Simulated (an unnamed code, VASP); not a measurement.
# Cross-check of MgF2 (P4_2/mnm) between VASP and the unnamed code

Aim: how closely do two programs agree when they are given the same cell, functional and k mesh? The cell is taken from a series of runs on this material, whose earlier steps may have relaxed, scaled, displaced or heated it; both programs get it as it stands.

Main program and level: unnamed code; plane waves, with VASP 6.6.1 beside it; HSE06.

### Step 1. The starting structure

It takes space group P4_2/mnm (No. 136, tetragonal). The conventional cell has a = 4.639 Å, b = 4.639 Å, c = 3.064 Å, α = 90.00°, β = 90.00°, γ = 90.00°. Mg has 6 F at 1.99 to 2.00 Å nearest. Nearest to F lie 3 Mg at 1.99 to 2.00 Å. Farther neighbours and most contacts between anions are not listed.

As a file:

```cif
data_structure
_symmetry_space_group_name_H-M 'P 1'
_symmetry_Int_Tables_number 1
_cell_length_a 4.6394
_cell_length_b 4.6394
_cell_length_c 3.0636
_cell_angle_alpha 90.000
_cell_angle_beta 90.000
_cell_angle_gamma 90.000
_cell_volume 65.94
loop_
_atom_site_label
_atom_site_type_symbol
_atom_site_fract_x
_atom_site_fract_y
_atom_site_fract_z
_atom_site_occupancy
Mg1 Mg 0.50000 0.50000 0.50000 1
Mg2 Mg 0.00000 0.00000 0.00000 1
F3 F 0.69654 0.69654 0.00000 1
F4 F 0.80346 0.19654 0.50000 1
F5 F 0.30346 0.30346 0.00000 1
F6 F 0.19654 0.80346 0.50000 1
```

### Step 2. VASP: single point, HSE06

With cell and atoms fixed, the geometry can't cause a difference; cores, projectors, grids and the points listed under the comparison can.

Lines of VASP's logs that name or quote its potential files are left out.

The run reads the wave functions of an earlier VASP run, which isn't shown here.

INCAR

```
SYSTEM = MgF2
PREC = Accurate
ENCUT = 520
EDIFF = 1E-06
NELM = 100
ISMEAR = -1
SIGMA = 0.01
LREAL = .FALSE.
ALGO = Normal
LHFCALC = .TRUE.
AEXX = 0.25
GGA = PE
HFSCREEN = 0.208
LASPH = .TRUE.
NBANDS = 22
PRECFOCK = Fast
LORBIT = 11
LWAVE = .FALSE.
LCHARG = .FALSE.
KPAR = 8
ISIF = 2
```

POSCAR

```
MgF2
1.0
    4.6394280289      0.0000000000      0.0000000000
    0.0000000000      4.6394280289      0.0000000000
    0.0000000000      0.0000000000      3.0635973228
Mg F
2 4
Direct
    0.5000000000      0.5000000000      0.5000000000
    0.0000000000      0.0000000000      0.0000000000
    0.6965425054      0.6965425054      0.0000000000
    0.8034574946      0.1965425054      0.5000000000
    0.3034574946      0.3034574946      0.0000000000
    0.1965425054      0.8034574946      0.5000000000
```

KPOINTS

```
Automatic mesh
0
Gamma
4 4 6
0 0 0
```

The projector-augmented-wave data sets are Mg and F (PBE family, release 64).

On the command line:

```sh
$ mpirun -np 8 vasp_std
```

Numbers of over 12 decimals in the logs are rounded to 6 here.

The log of the run:

```text
[banner, memory and clock lines left out]
running    8 mpi-ranks, on    1 nodes
 distrk:  each k-point on    1 cores,    8 groups
 distr:  one band on    1 cores,    1 groups

 POSCAR found type information on POSCAR MgF
 POSCAR found :  2 types and       6 ions
|                                                                             |
|           W    W    AA    RRRRR   N    N  II  N    N   GGGG   !!!           |
|           W    W   A  A   R    R  NN   N  II  NN   N  G    G  !!!           |
|           W    W  A    A  R    R  N N  N  II  N N  N  G       !!!           |
|           W WW W  AAAAAA  RRRRR   N  N N  II  N  N N  G  GGG   !            |
|           WW  WW  A    A  R   R   N   NN  II  N   NN  G    G                |
|           W    W  A    A  R    R  N    N  II  N    N   GGGG   !!!           |
|                                                                             |
|     For optimal performance we recommend to set                             |
|       NCORE = 2 up to number-of-cores-per-socket                            |
|     NCORE specifies how many cores store one orbital (NPAR=cpu/NCORE).      |
|     This setting can greatly improve the performance of VASP for DFT.       |
|     The default, NCORE=1 might be grossly inefficient on modern             |
|     multi-core architectures or massively parallel machines. Do your        |
|     Unfortunately you need to use the default for GW and RPA                |
|     calculations (for HF NCORE is supported but not extensively tested      |
|     yet).                                                                   |
|                                                                             |

 LDA part: xc-table for (Slater+PW92), standard interpolation
 found WAVECAR, reading the header
 POSCAR, INCAR and KPOINTS ok, starting setup
 FFT: planning ... GRIDC
 FFT: planning ... GRID_SOFT
 FFT: planning ... GRID
 reading WAVECAR
 the WAVECAR file was read successfully
 initial charge from wavefunction
 entering main loop
       N       E                     dE             d eps       ncg     rms          rms(c)
DAV:   1    -0.383127699071E+02   -0.38313E+02   -0.54971E-01  1056   0.700E+00    0.593E-01
DAV:   2    -0.383120074545E+02    0.76245E-03   -0.18458E-02  1272   0.107E+00    0.351E-01
DAV:   3    -0.383097558269E+02    0.22516E-02   -0.56264E-03  1266   0.545E-01    0.232E-01
DAV:   4    -0.383094866637E+02    0.26916E-03   -0.33333E-04  1266   0.128E-01    0.152E-01
DAV:   5    -0.383093228351E+02    0.16383E-03   -0.64813E-05  1242   0.930E-02    0.841E-02
DAV:   6    -0.383092734265E+02    0.49409E-04   -0.26590E-05  1224   0.597E-02    0.465E-02
DAV:   7    -0.383092576347E+02    0.15792E-04   -0.59434E-06  1242   0.276E-02    0.273E-02
DAV:   8    -0.383092527570E+02    0.48778E-05   -0.25556E-06   960   0.162E-02    0.166E-02
DAV:   9    -0.383092514392E+02    0.13178E-05   -0.10787E-06   822   0.111E-02    0.100E-02
DAV:  10    -0.383092511425E+02    0.29665E-06   -0.39015E-07   642   0.715E-03
   1 F= -.38309251E+02 E0= -.38309251E+02  d E =-.728213E-12
```

From OUTCAR (step 2):

```text
ion  position               nearest neighbor table
   1  0.500  0.500  0.500-   4 1.99   6 1.99   5 2.00   3 2.00   3 2.00   5 2.00   2 3.62   2 3.62
                             2 3.62   2 3.62   2 3.62   2 3.62   2 3.62   2 3.62
   2  0.000  0.000  0.000-   3 1.99   5 1.99   4 2.00   6 2.00   4 2.00   6 2.00   1 3.62   1 3.62
                             1 3.62   1 3.62   1 3.62   1 3.62   1 3.62   1 3.62
   3  0.697  0.697  0.000-   2 1.99   1 2.00   1 2.00
   4  0.803  0.197  0.500-   1 1.99   2 2.00   2 2.00
   5  0.303  0.303  0.000-   2 1.99   1 2.00   1 2.00
   6  0.197  0.803  0.500-   1 1.99   2 2.00   2 2.00

  LATTYP: Found a simple tetragonal cell.
 ALAT       =     4.6394280289
 C/A-ratio  =     0.6603394435

 Subroutine GETGRP returns: Found 16 space group operations
 (whereof  8 operations were pure point group operations)

The static configuration has the point symmetry D_2h.
 The point group associated with its full space group is D_4h.

 Found     24 irreducible k-points:

   k-points           NKPTS =     24   k-points in BZ     NKDIM =     96   number of bands    NBANDS=     22

   dimension x,y,z NGX =    36 NGY =   36 NGZ =   24
   dimension x,y,z NGXF=    72 NGYF=   72 NGZF=   48

   ENCUT  =  520.0 eV  38.22 Ry    6.18 a.u.   8.63  8.63  5.70*2*pi/ulx,y,z

   NELECT =      32.0000    total number of electrons

 k-points in reciprocal lattice and weights: Automatic mesh
   0.00000000  0.00000000  0.00000000       0.010
   0.25000000  0.00000000  0.00000000       0.042
   0.50000000  0.00000000  0.00000000       0.021
   0.25000000  0.25000000  0.00000000       0.042
   0.50000000  0.25000000  0.00000000       0.042
   0.50000000  0.50000000  0.00000000       0.010
   0.00000000  0.00000000  0.16666667       0.021
   0.25000000  0.00000000  0.16666667       0.083
   0.50000000  0.00000000  0.16666667       0.042
[...]
0.50000000  0.25000000  0.50000000       0.042
   0.50000000  0.50000000  0.50000000       0.010

  exchange ACFDT corr.  =         0.00000000  see jH, gK, PRB 81, 115126

 average (electrostatic) potential at core
       1 -33.9102       2 -33.9102       3 -70.3106       4 -70.3106       5 -70.3106
       6 -70.3106

 E-fermi :  -2.8202

 k-point     1 :       0.0000    0.0000    0.0000
  band No.  band energies     occupation
    ...
     12      -4.2450      2.00000
     13      -3.7276      2.00000
     14      -3.3319      2.00000
     15      -3.3319      2.00000
     16      -3.0465      2.00000
     17       6.2635      0.00000
     18      11.5304      0.00000
     19      11.5304      0.00000
     20      12.9957      0.00000
     21      13.7726      0.00000
    ...

 k-point     2 :       0.2500    0.0000    0.0000
  band No.  band energies     occupation
    ...
     12      -4.1703      2.00000
     13      -3.8359      2.00000
     14      -3.8038      2.00000
     15      -3.3827      2.00000
     16      -3.1939      2.00000
     17       7.0124      0.00000
     18      10.5425      0.00000
     19      11.9217      0.00000
     20      13.1567      0.00000
     21      14.3526      0.00000
    ...

 k-point     3 :       0.5000    0.0000    0.0000
  band No.  band energies     occupation
    ...
     12      -4.3954      2.00000
     13      -3.9880      2.00000
     14      -3.9880      2.00000
     15      -3.4206      2.00000
     16      -3.4206      2.00000
     17       8.7252      0.00000
     18       8.7252      0.00000
     19      12.7891      0.00000
     20      12.7891      0.00000
     21      14.9778      0.00000
    ...

  Total       -0.2077020     -0.2077020     -0.4029433      0.0000000      0.0000000      0.0000000
  in kB       -5.0465038     -5.0465038     -9.7902548      0.0000000      0.0000000      0.0000000
  external PRESSURE =      -6.6277542 kB  Pullay stress =       0.0000000 kB

  energy-cutoff  :      520.00
  volume of cell :       65.94
      direct lattice vectors                 reciprocal lattice vectors
     4.639428029  0.000000000  0.000000000     0.215543811  0.000000000  0.000000000
     0.000000000  4.639428029  0.000000000     0.000000000  0.215543811  0.000000000
     0.000000000  0.000000000  3.063597323     0.000000000  0.000000000  0.326413655

 POSITION                                       TOTAL-FORCE (eV/Angst)
 -----------------------------------------------------------------------------------
      2.31971      2.31971      1.53180         0.000000      0.000000      0.000000
      0.00000      0.00000      0.00000         0.000000      0.000000      0.000000
      3.23156      3.23156      0.00000        -0.001373     -0.001373     -0.000000
      3.72758      0.91184      1.53180         0.001373     -0.001373      0.000000
      1.40787      1.40787      0.00000         0.001373      0.001373      0.000000
      0.91184      3.72758      1.53180        -0.001373      0.001373      0.000000
 -----------------------------------------------------------------------------------
    total drift:                                0.001047      0.000827     -0.000480

  FREE ENERGIE OF THE ION-ELECTRON SYSTEM (eV)
  ---------------------------------------------------
  free  energy   TOTEN  =       -38.3092511425 eV

  energy  without entropy=      -38.3092511425  energy(sigma->0) =      -38.30925114

 total charge
# of ion       s       p       d       tot
------------------------------------------
    1        0.118   0.151   0.072   0.341
    2        0.118   0.151   0.072   0.341
    3        1.739   4.460   0.000   6.199
    4        1.739   4.460   0.000   6.199
    5        1.739   4.460   0.000   6.199
    6        1.739   4.460   0.000   6.199
--------------------------------------------------
tot          7.192  18.143   0.145  25.480

[... 3 further parts left out ...]
```

The run ends at a pressure of -0.66 GPa, with forces up to 0.0019 eV/Å.

(Part 1 of 2 ends here.)

[Lines on the potential files, build, host, timing and source positions are cut from VASP's logs without a mark.]

[Logs are printed without paths, hosts, clocks, repeated set-up lines and the standing remarks that a program may print on its own settings, such as how far it seeks lower states.]

[Hosts, paths, dates, database ids (printed as entryN), source tags and the programs' standing remarks are cut or masked in the printed files.]

[VASP runs that did not converge can be left out without a line of their own.]
